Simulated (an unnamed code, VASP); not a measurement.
# SiC214: VASP beside the unnamed code, part 2 of 2

Wanted: the spread between two codes on one cell, functional and k mesh. Of the first pair: The structure shown is the start of the unnamed-code relaxation below; VASP solves that cell, so the two are compared at the walk's first step.

VASP 6.6.1 and the unnamed code.

So far. Step 3 (VASP: single point, LDA, start cell, pair 1): The run ends at a pressure of 1.78 GPa, with forces up to 2.8 eV/Å.

## (6) VASP: single point, LDA, relaxed atoms in a fixed cell, pair 2

Level of this step: LDA, spin-polarised from a ferromagnetic start; plane waves and PAW (C, Si) (VASP).

The same cell, functional (in two slightly different forms), mesh and smearing now go to VASP, with its own data sets.

The input, INCAR:

```
SYSTEM = SiC214
PREC = Accurate
ENCUT = 520
EDIFF = 1E-06
NELM = 200
ISMEAR = -1
SIGMA = 0.01
LREAL = Auto
ALGO = Normal
GGA = PW92
NBANDS = 580
ISPIN = 2
MAGMOM = 0 0 0 0 0 0 0 0 0 0 0 0.01 0 0 0 0 0 0 0 0 0 0 0 0 0 0 0 0 0 0 0 0.01 0 0 0.01 0 0 0 0.01 0.01 0 0 0 0.01 0 0 0 0 0 0 0 0 0 0 0 0 0 0 0 0 0 0 0.01 0 0 0 0.01 0 0 0 0 0 0 0 0 0 0 0 0 0.01 0 0.01 0 0 0 0.01 0 0.01 0 0 0 0.01 0 0 0 0 0 0 0 0 0 0 0 0 0.09 0.01 0.01 0.09 0.09 0.09 0 0.09 0.09 0 0 0.01 0.01 0 0 0 0 0 0.01 0 0 0 0.01 0 0 0 0 0 0 0 0.01 0 0.01 0 0 0 0.01 0 0 0 0 0 0 0 0 0 0 0 0 0 0 0.01 0 0 0 0.01 0 0 0 0 0 0 0 0 0 0 0.01 0 0 0 0.01 0 0 0 0 0 0 0 0.01 0.01 0 0 0 0.01 0 0 0 0 0 0 0 0 0 0 0 0 0 0 0.01 0 0 0 0 0 0 0 0 0 0 0 0.03
LORBIT = 11
LWAVE = .FALSE.
LCHARG = .FALSE.
ISIF = 2
NUPDOWN = 2
LASPH = .TRUE.
GGA_COMPAT = .FALSE.
```

The input, POSCAR:

```
SiC214
1.0
   10.5952089400      0.0000000000      0.0000000000
    0.0000000000     10.5952089400      0.0000000000
    0.0000000000      0.0000000000     10.5952089400
C Si
214 1
Direct
    0.9997800000      0.9997800000      0.1665700000
    0.0003900000      0.1667100000      0.9996100000
[... 13 atom lines left out ...]
    0.2530400000      0.2530400000      0.5809300000
[... 19 atom lines left out ...]
    0.1661300000      0.5005300000      0.4994700000
    0.0837800000      0.4172300000      0.5827700000
[... 1 atom line left out ...]
    0.2476300000      0.4164300000      0.4131000000
    0.2476300000      0.5869000000      0.5835700000
[... 2 atom lines left out ...]
    0.1687900000      0.3350700000      0.6649300000
[... 3 atom lines left out ...]
    0.2530400000      0.4190700000      0.7469600000
[... 34 atom lines left out ...]
    0.3329300000      0.1647000000      0.3312700000
[... 1 atom line left out ...]
    0.5005300000      0.1661300000      0.4994700000
    0.4172300000      0.0837800000      0.5827700000
    0.4164300000      0.2476300000      0.4131000000
[... 1 atom line left out ...]
    0.5869000000      0.2476300000      0.5835700000
[... 1 atom line left out ...]
    0.3350700000      0.1687900000      0.6649300000
[... 3 atom lines left out ...]
    0.4190700000      0.2530400000      0.7469600000
[... 5 atom lines left out ...]
    0.4994400000      0.4994400000      0.1671100000
    0.4161500000      0.4161500000      0.2494600000
[... 2 atom lines left out ...]
    0.5815900000      0.5815900000      0.2521300000
    0.3321700000      0.3321700000      0.4900300000
    0.3297700000      0.5002400000      0.3309600000
    0.5002400000      0.3297700000      0.3309600000
    0.4066900000      0.5844800000      0.4155200000
    0.5844800000      0.4066900000      0.4155200000
    0.5844800000      0.5844800000      0.5933100000
    0.3350700000      0.3350700000      0.8312100000
    0.3321700000      0.5099700000      0.6678300000
    0.5099700000      0.3321700000      0.6678300000
    0.5005300000      0.5005300000      0.8338700000
    0.4172300000      0.4172300000      0.9162200000
    0.4164300000      0.5869000000      0.7523700000
    0.5869000000      0.4164300000      0.7523700000
[... 9 atom lines left out ...]
    0.3297700000      0.6690400000      0.4997600000
[... 1 atom line left out ...]
    0.4975800000      0.6636100000      0.3363900000
    0.4994400000      0.8328900000      0.5005600000
    0.4161500000      0.7505400000      0.5838500000
[... 1 atom line left out ...]
    0.5815900000      0.7478700000      0.4184100000
[... 3 atom lines left out ...]
    0.5002400000      0.6690400000      0.6702300000
[... 22 atom lines left out ...]
    0.6687300000      0.1647000000      0.6670700000
[... 14 atom lines left out ...]
    0.6690400000      0.3297700000      0.4997600000
    0.6636100000      0.4975800000      0.3363900000
[... 1 atom line left out ...]
    0.8328900000      0.4994400000      0.5005600000
    0.7505400000      0.4161500000      0.5838500000
    0.7478700000      0.5815900000      0.4184100000
[... 3 atom lines left out ...]
    0.6690400000      0.5002400000      0.6702300000
[... 14 atom lines left out ...]
    0.6636100000      0.6636100000      0.5024200000
[... 15 atom lines left out ...]
    0.4583200000      0.4583200000      0.5416800000
```

The input, KPOINTS:

```
Automatic mesh
0
Gamma
1 1 1
0 0 0
```

PAW data sets: C and Si (LDA family, release 64).

The run is started by

```sh
$ export OMP_NUM_THREADS=3
$ mpirun -np 1 vasp_gam
```

The log of the run:

```text
[banner, memory and clock lines left out]
running    1 mpi-ranks, on    1 nodes
[...]
Offloading initialized ...    1 GPUs detected
[...]
[... a notice as in an earlier step ...]

 LDA part: xc-table for (Slater(with rela. corr.)+PW92), standard interpolation
 POSCAR, INCAR and KPOINTS ok, starting setup
[...]
entering main loop
       N       E                     dE             d eps       ncg     rms          rms(c)
DAV:   1     0.595380953537E+04    0.59538E+04   -0.52584E+05  2320   0.155E+03
DAV:   2    -0.167278010327E+04   -0.76266E+04   -0.71440E+04  3048   0.355E+02
DAV:   3    -0.224767288774E+04   -0.57489E+03   -0.56836E+03  2904   0.932E+01
DAV:   4    -0.226145793946E+04   -0.13785E+02   -0.13718E+02  2880   0.157E+01
[...]
DAV:  13    -0.216793493879E+04   -0.85886E-05   -0.19035E-05  2912   0.706E-03    0.335E-02
DAV:  14    -0.216793494217E+04   -0.33806E-05   -0.59812E-06  2768   0.541E-03    0.899E-03
DAV:  15    -0.216793494271E+04   -0.53735E-06   -0.42535E-06  2392   0.264E-03
   1 F= -.21679349E+04 E0= -.21679349E+04  d E =-.938261E-13  mag=     2.0000
```

OUTCAR, selected parts (step 6):

```text
 magnetization (x)
# of ion       s       p       d       tot
------------------------------------------
    1        0.000   0.002   0.000   0.003
    2        0.000   0.002   0.000   0.002
    3        0.000   0.002   0.000   0.002
    4        0.000   0.003   0.000   0.003
    5        0.000   0.002   0.000   0.002
    6       -0.000   0.001   0.000   0.001
[...]
213        0.000   0.003   0.000   0.003
  214        0.000   0.002   0.000   0.003
  215       -0.004  -0.011   0.000  -0.015
--------------------------------------------------
tot          0.079   1.288   0.000   1.367
```

The run ends at a pressure of 2.11 GPa, with forces up to 0.037 eV/Å.

## (7) Comparison

What differs besides the data sets and the points named for the pairs above, as far as they apply: site moments are counted in spheres of each program's own size. Total energies have different zeros and are not compared.

Both answers:

```tsv
quantity	unnamed code	VASP	difference
total moment, fixed by the input (μB)	2.00	2.00	0.00
moment on C105 (μB)	0.09	0.12	-0.03
moment on C113 (μB)	0.09	0.12	-0.03
moment on C109 (μB)	0.09	0.12	-0.03
moment on C110 (μB)	0.09	0.12	-0.03
moment on C108 (μB)	0.09	0.12	-0.03
moment on C112 (μB)	0.09	0.12	-0.03
```

## (8) Summary of results

```json
{
 "r.m.s. force difference (single point, LDA, start cell, pair 1)": "4.4 % of the r.m.s. force",
 "difference in moment on C105 (single point, LDA, relaxed atoms in a fixed cell, pair 2)": "-0.027 μB"
}
```

In words: The r.m.s. force difference is 4.4 % of the r.m.s. force (single point, LDA, start cell, pair 1), beyond the 3 % picked in this series as the mark of a large difference. What causes the difference of the single point, LDA, start cell, pair 1 pair stays open here. Such differences can come from data sets, numerical settings and the points named under the comparisons, not from the functional's error against experiment.

[Lines on the potential files, build, host, timing and source positions are cut from VASP's logs without a mark.]

[Logs are printed without paths, hosts, clocks, repeated set-up lines and the standing remarks that a program may print on its own settings, such as how far it seeks lower states.]

[Hosts, paths, dates, database ids (printed as entryN), source tags and the programs' standing remarks are cut or masked in the printed files.]

[VASP runs that did not converge can be left out without a line of their own.]
